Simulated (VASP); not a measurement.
# Sr3Pb (Pm-3m) in VASP: single point with PBEsol

Aim: the single point of Sr3Pb with PBEsol.

Everything below comes from runs of VASP 6.6.1. Logs are shortened: lines on timing, memory, paths and dates and some standing lists are left out, and cuts for length are marked.

## Step 1: The cell of the first run

It takes space group Pm-3m (No. 221, cubic). The conventional cell has a = 5.411 Å, b = 5.411 Å, c = 5.411 Å, α = 90.00°, β = 90.00°, γ = 90.00°. Within 5.0 Å of Sr (site symmetry 4/mmm) lie 8 Sr at 3.83 Å and 4 Pb at 3.83 Å. Within 5.0 Å of Pb (site symmetry m-3m) lie 12 Sr at 3.83 Å.

## Step 2: Single point, PBEsol

INCAR reads:

```
SYSTEM = Sr3Pb
ALGO = Normal
EDIFF = 1E-6
ENCUT = 500
GGA = PS
GGA_COMPAT = .False.
ISIF = 2
ISMEAR = -1
LASPH = .True.
LCHARG = .False.
LREAL = .False.
LWAVE = .False.
NBANDS = 30
NELM = 120
PREC = Accurate
SIGMA = 0.05
```

KPOINTS reads:

```
k-points
0
Gamma
  2 2 2
  0 0 0
```

POSCAR reads:

```
Sr3Pb
1.0
    5.4109010000      0.0000000000      0.0000000000
    0.0000000000      5.4109010000      0.0000000000
    0.0000000000      0.0000000000      5.4109010000
Sr Pb
3 1
Direct
    0.5000000000      0.0000000000      0.5000000000
    0.0000000000      0.5000000000      0.5000000000
    0.5000000000      0.5000000000      0.0000000000
    0.0000000000      0.0000000000      0.0000000000
```

Potentials or basis: VASP PAW PBE potentials, release 64 (Sr_sv, Pb_d).

Command:

```sh
> cat potpaw_PBE.64/Sr_sv/POTCAR potpaw_PBE.64/Pb_d/POTCAR > POTCAR
> mpirun -np 1 vasp_std > vasp.out
```

OUTCAR:

```text
SYSTEM = Sr3Pb
   EDIFF = 1E-6
   ENCUT = 500
   GGA = PS
   ISIF = 2
   ISMEAR = -1
   LASPH = .True.
   LREAL = .False.
   NELM = 120
   PREC = Accurate

 ion  position               nearest neighbor table
   1  0.500  0.000  0.500-   2 3.83   3 3.83   4 3.83   3 3.83   4 3.83   2 3.83   3 3.83   3 3.83
                             2 3.83   4 3.83   4 3.83   2 3.83
   2  0.000  0.500  0.500-   1 3.83   3 3.83   4 3.83   3 3.83   4 3.83   1 3.83   4 3.83   4 3.83
                             1 3.83   3 3.83   3 3.83   1 3.83
   3  0.500  0.500  0.000-   1 3.83   2 3.83   4 3.83   1 3.83   2 3.83   1 3.83   4 3.83   1 3.83
                             2 3.83   4 3.83   2 3.83   4 3.83
   4  0.000  0.000  0.000-   1 3.83   2 3.83   3 3.83   1 3.83   2 3.83   2 3.83   3 3.83   2 3.83
                             1 3.83   3 3.83   1 3.83   3 3.83

  LATTYP: Found a simple cubic cell.
 ALAT       =     5.4109010000

  Lattice vectors:

 A1 = (   5.4109010000,   0.0000000000,   0.0000000000)
 A2 = (   0.0000000000,   5.4109010000,   0.0000000000)
 A3 = (   0.0000000000,   0.0000000000,   5.4109010000)

Analysis of symmetry for initial positions (statically):
=====================================================================
 Subroutine PRICEL returns:
 Original cell was already a primitive cell.

 Routine SETGRP: Setting up the symmetry group for a
 simple cubic supercell.

 Subroutine GETGRP returns: Found 48 space group operations
 (whereof 48 operations were pure point group operations)
 out of a pool of 48 trial point group operations.

The static configuration has the point symmetry O_h .

Analysis of symmetry for dynamics (positions and initial velocities):
=====================================================================
 Subroutine PRICEL returns:
 Original cell was already a primitive cell.

 Routine SETGRP: Setting up the symmetry group for a
 simple cubic supercell.

 Subroutine GETGRP returns: Found 48 space group operations
 (whereof 48 operations were pure point group operations)
 out of a pool of 48 trial point group operations.

The dynamic configuration has the point symmetry O_h .

 Subroutine INISYM returns: Found 48 space group operations
 (whereof 48 operations are pure point group operations),
 and found     1 'primitive' translations

----------------------------------------------------------------------------------------

                                     Primitive cell

  volume of cell :     158.4195

  direct lattice vectors                    reciprocal lattice vectors
     5.410901000  0.000000000  0.000000000     0.184812104  0.000000000  0.000000000
     0.000000000  5.410901000  0.000000000     0.000000000  0.184812104  0.000000000
     0.000000000  0.000000000  5.410901000     0.000000000  0.000000000  0.184812104

  length of vectors
     5.410901000  5.410901000  5.410901000     0.184812104  0.184812104  0.184812104

  position of ions in fractional coordinates (direct lattice)
     0.500000000  0.000000000  0.500000000
     0.000000000  0.500000000  0.500000000
     0.500000000  0.500000000  0.000000000
     0.000000000  0.000000000  0.000000000

  ion indices of the primitive-cell ions
   primitive index   ion index
                 1           1
                 2           2
                 3           3
                 4           4

----------------------------------------------------------------------------------------

 KPOINTS: k-points

Automatic generation of k-mesh.
 Grid dimensions read from file:
 generate k-points for:    2    2    2

 Generating k-lattice:

  Cartesian coordinates                     Fractional coordinates (reciprocal lattice)
     0.092406052  0.000000000  0.000000000     0.500000000  0.000000000  0.000000000
     0.000000000  0.092406052  0.000000000     0.000000000  0.500000000  0.000000000
     0.000000000  0.000000000  0.092406052     0.000000000  0.000000000  0.500000000

  Length of vectors
     0.092406052  0.092406052  0.092406052

  Shift w.r.t. Gamma in fractional coordinates (k-lattice)
     0.000000000  0.000000000  0.000000000

 Subroutine IBZKPT returns following result:
 ===========================================

 Found      4 irreducible k-points:

 Following reciprocal coordinates:
            Coordinates               Weight
  0.000000  0.000000  0.000000      1.000000
  0.500000  0.000000  0.000000      3.000000
  0.500000  0.500000  0.000000      3.000000
  0.500000  0.500000  0.500000      1.000000
   k-points           NKPTS =      4   k-points in BZ     NKDIM =      4   number of bands    NBANDS=     30
   number of dos      NEDOS =    301   number of ions     NIONS =      4
   total plane-waves  NPLWV =  64000
   dimension x,y,z NGX =    40 NGY =   40 NGZ =   40
   dimension x,y,z NGXF=    80 NGYF=   80 NGZF=   80
   ions per type =               3   1
   NGX,Y,Z   is equivalent  to a cutoff of  12.29, 12.29, 12.29 a.u.
   NGXF,Y,Z  is equivalent  to a cutoff of  24.58, 24.58, 24.58 a.u.
 SYSTEM =  Sr3Pb
   PREC   = accura    normal or accurate (medium, high low for compatibility)
   ISTART =      0    job   : 0-new  1-cont  2-samecut
   ICHARG =      2    charge: 1-file 2-atom 10-const
   ISPIN  =      1    spin polarized calculation?
   LNONCOLLINEAR =      F non collinear calculations
   LSORBIT =      F    spin-orbit coupling
   LASPH  =      T    aspherical Exc in radial PAW
   ENCUT  =  500.0 eV  36.75 Ry    6.06 a.u.   9.87  9.87  9.87*2*pi/ulx,y,z
   NELM   =    120;   NELMIN=  2; NELMDL= -5     # of ELM steps
   EDIFF  = 0.1E-05   stopping-criterion for ELM
   LREAL  =      F    real-space projection
   EDIFFG = 0.1E-04   stopping-criterion for IOM
   NSW    =      0    number of steps for IOM
   IBRION =     -1    ionic relax: 0-MD 1-quasi-New 2-CG
   NFREE  =      0    steps in history (QN), initial steepest desc. (CG)
   ISIF   =      2    stress and relaxation
   ISYM   =      2    0-nonsym 1-usesym 2-fastsym
   POTIM  = 0.5000    time-step for ionic-motion
   TEBEG  =    0.0;   TEEND  =   0.0 temperature during run
   PSTRESS=    0.0 pullay stress
   NELECT =      44.0000    total number of electrons
   NUPDOWN=      -1.0000    fix difference up-down
   EMIN   =  10.00;   EMAX   =-10.00  energy-range for DOS
   EFERMI =   0.00;   METHOD = LEGACY
   ISMEAR =    -1;   SIGMA  =   0.05  broadening in eV -4-tet -1-fermi 0-gaus
   EFERMI_NEDOS =   21; number of points for ismear=-14 and -15
   IALGO  =     38    algorithm
   IMIX   =      4    mixing-type and parameters
     AMIX     =   0.40;   BMIX     =  1.00
     AMIX_MAG =   1.60;   BMIX_MAG =  1.00
  volume/ion in A,a.u.               =      39.60       267.27
  Fermi-wavevector in a.u.,A,eV,Ry     =   1.068127  2.018467 15.522816  1.140895
  Thomas-Fermi vector in A             =   2.203765
   LORBIT       =      0    0 simple, 1 ext, 2 COOP (PROOUT), +10 PAW based schemes
   GGA     = PS    functional components
   LHFCALC =     F    Hartree Fock is set to
   AEXX    =    0.0000 exact exchange contribution
   IVDW    =     0    specifies the selected vdW correction
   LEPSILON=     F    determine dielectric tensor
   LRPA    =     F    only Hartree local field effects (RPA)
 non-spin polarized calculation
  energy-cutoff  :      500.00
  volume of cell :      158.42
 maximum number of plane-waves:      4068
 NGX is ok and might be reduce to    40
   NGX = 19   NGY = 19   NGZ = 19

 number of electron      44.0000005 magnetization

 Free energy of the ion-electron system (eV)
  ---------------------------------------------------
  ext. energy  EPLUGINS =         0.00000000
  ---------------------------------------------------
  free energy    TOTEN  =       -10.44827842 eV

  energy without entropy =      -10.42095896  energy(sigma->0) =      -10.43461869

 E-fermi :   2.9436     XC(G=0):  -8.6283

 val. band max:        2.6010190789   @ k =   0.5000   0.0000   0.0000
 cond. band min:       2.9830589104   @ k =   0.0000   0.0000   0.0000
 fundamental gap:      0.3820398314
 Fermi energy:         2.9436327186

 k-point     1 :       0.0000    0.0000    0.0000
  band No.  band energies     occupation
      1     -32.9677      2.00000
      2     -32.9072      2.00000
      3     -32.9072      2.00000
      4     -15.1775      2.00000
      5     -15.1775      2.00000
      6     -15.1775      2.00000
[... 22 lines left out ...]
     29       6.8742      0.00000
     30       6.8742      0.00000

 k-point     2 :       0.5000    0.0000    0.0000
  band No.  band energies     occupation
      1     -32.9474      2.00000
      2     -32.9273      2.00000
      3     -32.9070      2.00000
      4     -15.1072      2.00000
      5     -15.1072      2.00000
      6     -15.0283      2.00000
[... 22 lines left out ...]
     29       5.8411      0.00000
     30       6.2376      0.00000

 k-point     3 :       0.5000    0.5000    0.0000
  band No.  band energies     occupation
      1     -32.9271      2.00000
      2     -32.9271      2.00000
      3     -32.9271      2.00000
      4     -15.1590      2.00000
      5     -15.1417      2.00000
      6     -14.9860      2.00000
[... 22 lines left out ...]
     29       5.7555      0.00000
     30       6.3657      0.00000

 k-point     4 :       0.5000    0.5000    0.5000
  band No.  band energies     occupation
      1     -32.9270      2.00000
      2     -32.9270      2.00000
      3     -32.9270      2.00000
      4     -15.3036      2.00000
      5     -15.1521      2.00000
      6     -15.1521      2.00000
[... 22 lines left out ...]
     29       5.7159      0.00000
     30       6.5072      0.00000

------------------------ aborting loop because EDIFF is reached ----------------------------------------

  FORCE on cell =-STRESS in cart. coord.  units (eV):
  Direction    XX          YY          ZZ          XY          YZ          ZX
  --------------------------------------------------------------------------------------
  -------------------------------------------------------------------------------------
  Total       -0.6636885     -0.6636885     -0.6636885      0.0000000      0.0000000      0.0000000
  in kB       -6.7122191     -6.7122191     -6.7122191      0.0000000      0.0000000      0.0000000
  external PRESSURE =      -6.7122191 kB  Pullay stress =       0.0000000 kB

 VOLUME and BASIS-vectors are now :
 -----------------------------------------------------------------------------
  energy-cutoff  :      500.00
  volume of cell :      158.42
      direct lattice vectors                 reciprocal lattice vectors
     5.410901000  0.000000000  0.000000000     0.184812104  0.000000000  0.000000000
     0.000000000  5.410901000  0.000000000     0.000000000  0.184812104  0.000000000
     0.000000000  0.000000000  5.410901000     0.000000000  0.000000000  0.184812104

 POSITION                                       TOTAL-FORCE (eV/Angst)
 -----------------------------------------------------------------------------------
      2.70545      0.00000      2.70545         0.000000      0.000000      0.000000
      0.00000      2.70545      2.70545         0.000000      0.000000      0.000000
      2.70545      2.70545      0.00000         0.000000      0.000000      0.000000
      0.00000      0.00000      0.00000         0.000000      0.000000      0.000000
 -----------------------------------------------------------------------------------
    total drift:                               -0.000000     -0.000000     -0.000000

  FREE ENERGIE OF THE ION-ELECTRON SYSTEM (eV)
  ---------------------------------------------------
  free  energy   TOTEN  =       -10.4482784244 eV

  energy  without entropy=      -10.4209589578  energy(sigma->0) =      -10.43461869
```

Run time: 24 s. Hardware: 1 thread of Intel Xeon 8481C, shared host; peak memory 0.24 GiB.

Results:

| Quantity | Value |
| --- | --- |
| Free energy | -10.4483 eV |
| Pressure | -0.7 GPa |
| Band gap on the k mesh | zero (bands 22 and 23 overlap by 0.50 eV) |

Caveat: the k points lie up to 0.58 Å⁻¹ apart; the PAW data sets were made with another functional, which shifts forces and pressure a little; spin-orbit coupling is left out, which moves the levels of the heavy elements.

The gap in the log of VASP goes by the Fermi energy; the results here count the filled bands.